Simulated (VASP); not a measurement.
# LiPb (Pm-3m) in VASP: settings compared

Aim: see how the results for LiPb move with the level of theory and the settings. Levels: PBE, PBEsol. Tasks: single point.

All numbers are computed with VASP 6.6.1; they aren't measurements. Logs are shortened: lines on timing, memory, paths and dates and some standing lists are left out, and cuts for length are marked.

**1. The crystal as given**

It takes space group Pm-3m (No. 221, cubic). The conventional cell has a = 3.522 Å, b = 3.522 Å, c = 3.522 Å, α = 90.00°, β = 90.00°, γ = 90.00°. Pb (site symmetry m-3m) is surrounded by 8 Li at 3.05 Å. Around Li (site symmetry m-3m) lie 8 Pb at 3.05 Å.

**2. Single point, PBE**

File INCAR:

```
SYSTEM = LiPb
ALGO     = Normal         ! electronic algorithm
EDIFF    = 1E-6           ! SCF threshold, eV
ENCUT    = 500            ! plane-wave cutoff, eV
GGA      = PE             ! functional
ISIF     = 2              ! what is computed and relaxed
ISMEAR   = 0              ! smearing method
LASPH    = .TRUE.         ! aspherical terms in the spheres
LCHARG   = .TRUE.         ! write CHGCAR
LELF     = .TRUE.         ! ELF
LREAL    = .FALSE.        ! projectors in reciprocal space
LVHAR    = .TRUE.       
LWAVE    = .FALSE.        ! write WAVECAR
NBANDS   = 10             ! bands
NELM     = 100            ! most SCF steps
PREC     = Accurate       ! precision mode
SIGMA    = 0.05           ! smearing width, eV
```

File KPOINTS:

```
k-points
0
G
  8 8 8
  0 0 0
```

File POSCAR:

```
LiPb
1.0
    3.5220000000      0.0000000000      0.0000000000
    0.0000000000      3.5220000000      0.0000000000
    0.0000000000      0.0000000000      3.5220000000
Pb Li
1 1
Cartesian
    0.0000000000      0.0000000000      0.0000000000
    1.7610000000      1.7610000000      1.7610000000
```

Potentials or basis: VASP PAW PBE potentials, release 64 (Pb, Li).

On the command line:

```
> cat potpaw_PBE.64/Pb/POTCAR potpaw_PBE.64/Li/POTCAR > POTCAR
> mpirun -np 1 vasp_std > vasp.out
```

OUTCAR:

```text
SYSTEM = LiPb
   EDIFF = 1E-6
   ENCUT = 500
   GGA = PE
   ISIF = 2
   ISMEAR = 0
   LASPH = .TRUE.
   LREAL = .FALSE.
   NELM = 100
   PREC = Accurate

 ion  position               nearest neighbor table
   1  0.000  0.000  0.000-   2 3.05   2 3.05   2 3.05   2 3.05   2 3.05   2 3.05   2 3.05   2 3.05

   2  0.500  0.500  0.500-   1 3.05   1 3.05   1 3.05   1 3.05   1 3.05   1 3.05   1 3.05   1 3.05

  LATTYP: Found a simple cubic cell.
 ALAT       =     3.5220000000

  Lattice vectors:

 A1 = (   3.5220000000,   0.0000000000,   0.0000000000)
 A2 = (   0.0000000000,   3.5220000000,   0.0000000000)
 A3 = (   0.0000000000,   0.0000000000,   3.5220000000)

Analysis of symmetry for initial positions (statically):
=====================================================================
 Subroutine PRICEL returns:
 Original cell was already a primitive cell.

 Routine SETGRP: Setting up the symmetry group for a
 simple cubic supercell.

 Subroutine GETGRP returns: Found 48 space group operations
 (whereof 48 operations were pure point group operations)
 out of a pool of 48 trial point group operations.

The static configuration has the point symmetry O_h .

Analysis of symmetry for dynamics (positions and initial velocities):
=====================================================================
 Subroutine PRICEL returns:
 Original cell was already a primitive cell.

 Routine SETGRP: Setting up the symmetry group for a
 simple cubic supercell.

 Subroutine GETGRP returns: Found 48 space group operations
 (whereof 48 operations were pure point group operations)
 out of a pool of 48 trial point group operations.

The dynamic configuration has the point symmetry O_h .

 Subroutine INISYM returns: Found 48 space group operations
 (whereof 48 operations are pure point group operations),
 and found     1 'primitive' translations

----------------------------------------------------------------------------------------

                                     Primitive cell

  volume of cell :      43.6886

  direct lattice vectors                    reciprocal lattice vectors
     3.522000000  0.000000000  0.000000000     0.283929585  0.000000000  0.000000000
     0.000000000  3.522000000  0.000000000     0.000000000  0.283929585  0.000000000
     0.000000000  0.000000000  3.522000000     0.000000000  0.000000000  0.283929585

  length of vectors
     3.522000000  3.522000000  3.522000000     0.283929585  0.283929585  0.283929585

  position of ions in fractional coordinates (direct lattice)
     0.000000000  0.000000000  0.000000000
     0.500000000  0.500000000  0.500000000

  ion indices of the primitive-cell ions
   primitive index   ion index
                 1           1
                 2           2

----------------------------------------------------------------------------------------

 KPOINTS: k-points

Automatic generation of k-mesh.
 Grid dimensions read from file:
 generate k-points for:    8    8    8

 Generating k-lattice:

  Cartesian coordinates                     Fractional coordinates (reciprocal lattice)
     0.035491198  0.000000000  0.000000000     0.125000000  0.000000000  0.000000000
     0.000000000  0.035491198  0.000000000     0.000000000  0.125000000  0.000000000
     0.000000000  0.000000000  0.035491198     0.000000000  0.000000000  0.125000000

  Length of vectors
     0.035491198  0.035491198  0.035491198

  Shift w.r.t. Gamma in fractional coordinates (k-lattice)
     0.000000000  0.000000000  0.000000000

 Subroutine IBZKPT returns following result:
 ===========================================

 Found     35 irreducible k-points:

 Following reciprocal coordinates:
            Coordinates               Weight
  0.000000  0.000000  0.000000      1.000000
  0.125000  0.000000  0.000000      6.000000
  0.250000  0.000000  0.000000      6.000000
  0.375000  0.000000  0.000000      6.000000
  0.500000  0.000000  0.000000      3.000000
  0.125000  0.125000  0.000000     12.000000
[... 16 lines left out ...]
  0.375000  0.375000  0.125000     24.000000
  0.500000  0.375000  0.125000     24.000000
 [... further k-points ...]
   k-points           NKPTS =     35   k-points in BZ     NKDIM =     35   number of bands    NBANDS=     10
   number of dos      NEDOS =    301   number of ions     NIONS =      2
   total plane-waves  NPLWV =  21952
   dimension x,y,z NGX =    28 NGY =   28 NGZ =   28
   dimension x,y,z NGXF=    56 NGYF=   56 NGZF=   56
   ions per type =               1   1
   NGX,Y,Z   is equivalent  to a cutoff of  13.22, 13.22, 13.22 a.u.
   NGXF,Y,Z  is equivalent  to a cutoff of  26.43, 26.43, 26.43 a.u.
 SYSTEM =  LiPb
   PREC   = accura    normal or accurate (medium, high low for compatibility)
   ISTART =      0    job   : 0-new  1-cont  2-samecut
   ICHARG =      2    charge: 1-file 2-atom 10-const
   ISPIN  =      1    spin polarized calculation?
   LNONCOLLINEAR =      F non collinear calculations
   LSORBIT =      F    spin-orbit coupling
   LASPH  =      T    aspherical Exc in radial PAW
   ENCUT  =  500.0 eV  36.75 Ry    6.06 a.u.   6.42  6.42  6.42*2*pi/ulx,y,z
   NELM   =    100;   NELMIN=  2; NELMDL= -5     # of ELM steps
   EDIFF  = 0.1E-05   stopping-criterion for ELM
   LREAL  =      F    real-space projection
   EDIFFG = 0.1E-04   stopping-criterion for IOM
   NSW    =      0    number of steps for IOM
   IBRION =     -1    ionic relax: 0-MD 1-quasi-New 2-CG
   NFREE  =      0    steps in history (QN), initial steepest desc. (CG)
   ISIF   =      2    stress and relaxation
   ISYM   =      2    0-nonsym 1-usesym 2-fastsym
   POTIM  = 0.5000    time-step for ionic-motion
   TEBEG  =    0.0;   TEEND  =   0.0 temperature during run
   PSTRESS=    0.0 pullay stress
   NELECT =       5.0000    total number of electrons
   NUPDOWN=      -1.0000    fix difference up-down
   EMIN   =  10.00;   EMAX   =-10.00  energy-range for DOS
[... 5 lines left out ...]
     AMIX     =   0.40;   BMIX     =  1.00
     AMIX_MAG =   1.60;   BMIX_MAG =  1.00
  volume/ion in A,a.u.               =      21.84       147.41
  Fermi-wavevector in a.u.,A,eV,Ry     =   0.794832  1.502015  8.595594  0.631758
  Thomas-Fermi vector in A             =   1.901042
   LORBIT       =      0    0 simple, 1 ext, 2 COOP (PROOUT), +10 PAW based schemes
   GGA     = PE    functional components
[... 5 lines left out ...]
 non-spin polarized calculation
 Gauss-broadening in eV      SIGMA  =   0.05
  energy-cutoff  :      500.00
  volume of cell :       43.69
 maximum number of plane-waves:      1141
 NGX is ok and might be reduce to    28
   NGX = 13   NGY = 13   NGZ = 13

 number of electron       5.0000000 magnetization

 Free energy of the ion-electron system (eV)
  ---------------------------------------------------
  ext. energy  EPLUGINS =         0.00000000
  ---------------------------------------------------
  free energy    TOTEN  =        -5.96047752 eV

  energy without entropy =       -5.95727548  energy(sigma->0) =       -5.95887650

 E-fermi :   3.9054     XC(G=0):  -9.2866

 val. band max:        3.8978613403   @ k =   0.3750   0.2500   0.1250
 cond. band min:       4.0334068052   @ k =   0.5000   0.2500   0.0000
 fundamental gap:      0.1355454649
 Fermi energy:         3.9054288421

 k-point     1 :       0.0000    0.0000    0.0000
  band No.  band energies     occupation
      1      -6.5560      2.00000
      2       6.2847      0.00000
      3       6.2847      0.00000
      4       6.2847      0.00000
      5       9.5274      0.00000
      6      10.4120      0.00000
      7      10.4120      0.00000
      8      16.8805      0.00000
      9      16.8805      0.00000
     10      16.8805      0.00000

 k-point     2 :       0.1250    0.0000    0.0000
  band No.  band energies     occupation
      1      -6.3986      2.00000
      2       4.7488      0.00000
      3       6.5028      0.00000
      4       6.5028      0.00000
      5       9.7463      0.00000
      6      10.5422      0.00000
      7      11.9967      0.00000
      8      15.8877      0.00000
      9      15.8877      0.00000
     10      16.2591      0.00000

 k-point     3 :       0.2500    0.0000    0.0000
  band No.  band energies     occupation
      1      -5.9542      2.00000
      2       2.4967      2.00000
      3       7.1295      0.00000
      4       7.1295      0.00000
      5       9.8431      0.00000
      6      10.9338      0.00000
      7      13.9823      0.00000
      8      13.9823      0.00000
      9      14.4022      0.00000
     10      15.6796      0.00000

 k-point     4 :       0.3750    0.0000    0.0000
  band No.  band energies     occupation
      1      -5.3598      2.00000
      2       0.6979      2.00000
      3       8.0443      0.00000
      4       8.0443      0.00000
      5       9.9386      0.00000
      6      11.5766      0.00000
      7      12.1988      0.00000
      8      12.1988      0.00000
      9      13.9420      0.00000
     10      14.0763      0.00000
[... 222 lines left out ...]
 k-point    22 :       0.5000    0.2500    0.1250
  band No.  band energies     occupation
      1      -4.1963      2.00000
      2       0.6435      2.00000
      3       4.2197      0.00000
      4       7.5026      0.00000
      5       7.9873      0.00000
      6      10.4569      0.00000
      7      13.2857      0.00000
      8      13.5402      0.00000
      9      15.7748      0.00000
     10      16.7617      0.00000

 k-point    23 :       0.3750    0.3750    0.1250
  band No.  band energies     occupation
      1      -3.8924      2.00000
      2       1.8469      2.00000
      3       2.0760      2.00000
      4       7.1483      0.00000
      5       7.9718      0.00000
      6      11.5581      0.00000
      7      11.7350      0.00000
      8      13.0855      0.00000
      9      15.9947      0.00000
     10      17.6154      0.00000

 k-point    24 :       0.5000    0.3750    0.1250
  band No.  band energies     occupation
      1      -3.5142      2.00000
      2       1.1393      2.00000
      3       2.2418      2.00000
      4       6.7576      0.00000
      5       8.3060      0.00000
      6      10.9057      0.00000
      7      12.1538      0.00000
      8      12.6206      0.00000
      9      16.0554      0.00000
     10      17.3241      0.00000

 [... further k-points ...]

------------------------ aborting loop because EDIFF is reached ----------------------------------------

  FORCE on cell =-STRESS in cart. coord.  units (eV):
  Direction    XX          YY          ZZ          XY          YZ          ZX
  --------------------------------------------------------------------------------------
  -------------------------------------------------------------------------------------
  Total        0.4839398      0.4839398      0.4839398      0.0000000      0.0000000     -0.0000000
  in kB       17.7473655     17.7473655     17.7473655      0.0000000      0.0000000     -0.0000000
  external PRESSURE =      17.7473655 kB  Pullay stress =       0.0000000 kB

 VOLUME and BASIS-vectors are now :
 -----------------------------------------------------------------------------
  energy-cutoff  :      500.00
  volume of cell :       43.69
      direct lattice vectors                 reciprocal lattice vectors
     3.522000000  0.000000000  0.000000000     0.283929585  0.000000000  0.000000000
     0.000000000  3.522000000  0.000000000     0.000000000  0.283929585  0.000000000
     0.000000000  0.000000000  3.522000000     0.000000000  0.000000000  0.283929585

 POSITION                                       TOTAL-FORCE (eV/Angst)
 -----------------------------------------------------------------------------------
      0.00000      0.00000      0.00000         0.000000      0.000000      0.000000
      1.76100      1.76100      1.76100         0.000000      0.000000      0.000000
 -----------------------------------------------------------------------------------
    total drift:                                0.000000     -0.000000     -0.000000

  FREE ENERGIE OF THE ION-ELECTRON SYSTEM (eV)
  ---------------------------------------------------
  free  energy   TOTEN  =        -5.9604775226 eV

  energy  without entropy=       -5.9572754775  energy(sigma->0) =       -5.95887650
```

Run time: 8.8 s. Hardware: 1 thread of Intel Xeon Platinum 8488C (Sapphire Rapids), shared host; peak memory 0.16 GiB.

What came out:

| Item | Value |
| --- | --- |
| Free energy | -5.9605 eV |
| Pressure | 1.8 GPa |
| Band gap on the k mesh | none (metal or under the smearing width) |

Levels at points of the mesh, in eV from the Fermi level:
| k point | band 1 | band 2 | band 3 | band 4 | band 5 | band 6 | band 7 |
| --- | --- | --- | --- | --- | --- | --- | --- |
| (0.00, 0.00, 0.00) | -10.46 | 2.38 | 2.38 | 2.38 | 5.62 | 6.51 | 6.51 |
| (0.50, 0.00, 0.00) | -8.94 | -3.95 | 4.77 | 4.77 | 6.08 | 7.36 | 7.36 |
| (0.50, 0.50, 0.00) | -7.18 | -2.72 | -2.72 | 2.32 | 6.68 | 8.49 | 9.07 |
| (0.50, 0.50, 0.50) | -5.54 | -0.50 | -0.50 | -0.50 | 2.56 | 2.56 | 2.56 |

**3. Single point, PBE**

File run.py:

```python
from ase.calculators.vasp import Vasp
from ase.dft.bandgap import bandgap
from ase.io import read

atoms = read('LiPb.cif', primitive_cell=True, subtrans_included=False)
calc = Vasp(
    directory='calc',
    xc='pbe',
    pp='PBE',
    setups='minimal',
    prec='Accurate',
    encut=500,
    ediff=1e-07,
    ismear=0,
    sigma=0.05,
    lreal=False,
    lasph=True,
    nelm=60,
    algo='Fast',
    isif=2,
    lwave=False,
    lcharg=False,
    kpts=[8, 8, 8],
    gamma=True,
)
atoms.calc = calc

print('energy (eV):', atoms.get_potential_energy())
print('free energy (eV):', atoms.get_potential_energy(force_consistent=True))
print('forces (eV/A):')
print(atoms.get_forces())
print('stress (eV/A^3, Voigt):', atoms.get_stress())
print('Fermi level (eV):', calc.get_fermi_level())
gap, top, bottom = bandgap(calc)
print('band gap (eV):', gap, 'from (spin, k, band)', top, 'to', bottom)
```

File LiPb.cif:

```cif
data_LiPb
_cell_length_a 3.52200000
_cell_length_b 3.52200000
_cell_length_c 3.52200000
_cell_angle_alpha 90.00000000
_cell_angle_beta 90.00000000
_cell_angle_gamma 90.00000000
_space_group_name_H-M_alt 'Pm-3m'
_space_group_name_Hall '-P 4 2 3'
_space_group_IT_number 221
loop_
_space_group_symop_operation_xyz
'x,y,z'
'-x,-y,-z'
'-y,x,z'
'y,-x,-z'
'-x,-y,z'
'x,y,-z'
'y,-x,z'
'-y,x,-z'
'x,-y,-z'
'-x,y,z'
'-y,-x,-z'
'y,x,z'
'-x,y,-z'
'x,-y,z'
'y,x,-z'
'-y,-x,z'
'z,x,y'
'-z,-x,-y'
'z,-y,x'
'-z,y,-x'
'z,-x,-y'
'-z,x,y'
'z,y,-x'
'-z,-y,x'
'-z,x,-y'
'z,-x,y'
'-z,-y,-x'
'z,y,x'
'-z,-x,y'
'z,x,-y'
'-z,y,x'
'z,-y,-x'
'y,z,x'
'-y,-z,-x'
'x,z,-y'
'-x,-z,y'
'-y,z,-x'
'y,-z,x'
'-x,z,y'
'x,-z,-y'
'-y,-z,x'
'y,z,-x'
'-x,-z,-y'
'x,z,y'
'y,-z,-x'
'-y,z,x'
'x,-z,y'
'-x,z,-y'
loop_
_atom_site_label
_atom_site_type_symbol
_atom_site_symmetry_multiplicity
_atom_site_Wyckoff_symbol
_atom_site_fract_x
_atom_site_fract_y
_atom_site_fract_z
_atom_site_occupancy
Pb1 Pb 1 a 0.0000000000 0.0000000000 0.0000000000 1
Li1 Li 1 b 0.5000000000 0.5000000000 0.5000000000 1
```

Potentials or basis: VASP PAW PBE potentials, release 64 (Pb, Li).

On the command line:

```
> python run.py
```

Run time: 11 s. Hardware: 1 thread of Intel Xeon Platinum 8488C (Sapphire Rapids), shared host; peak memory 0.16 GiB.

The run converged. Its results:

| Item | Value |
| --- | --- |
| Free energy | -5.9605 eV |
| Pressure | 1.8 GPa |
| Band gap on the k mesh | none (metal or under the smearing width) |

Levels at points of the mesh, in eV from the Fermi level:
| k point | band 1 | band 2 | band 3 | band 4 | band 5 | band 6 |
| --- | --- | --- | --- | --- | --- | --- |
| (0.00, 0.00, 0.00) | -10.46 | 2.38 | 2.38 | 2.38 | 5.62 | 6.51 |
| (0.50, 0.00, 0.00) | -8.94 | -3.95 | 4.77 | 4.77 | 6.08 | 7.36 |
| (0.50, 0.50, 0.00) | -7.18 | -2.72 | -2.72 | 2.32 | 6.68 | 8.49 |
| (0.50, 0.50, 0.50) | -5.54 | -0.50 | -0.50 | -0.50 | 2.56 | 2.56 |

(Continued in part 2 of 2.)
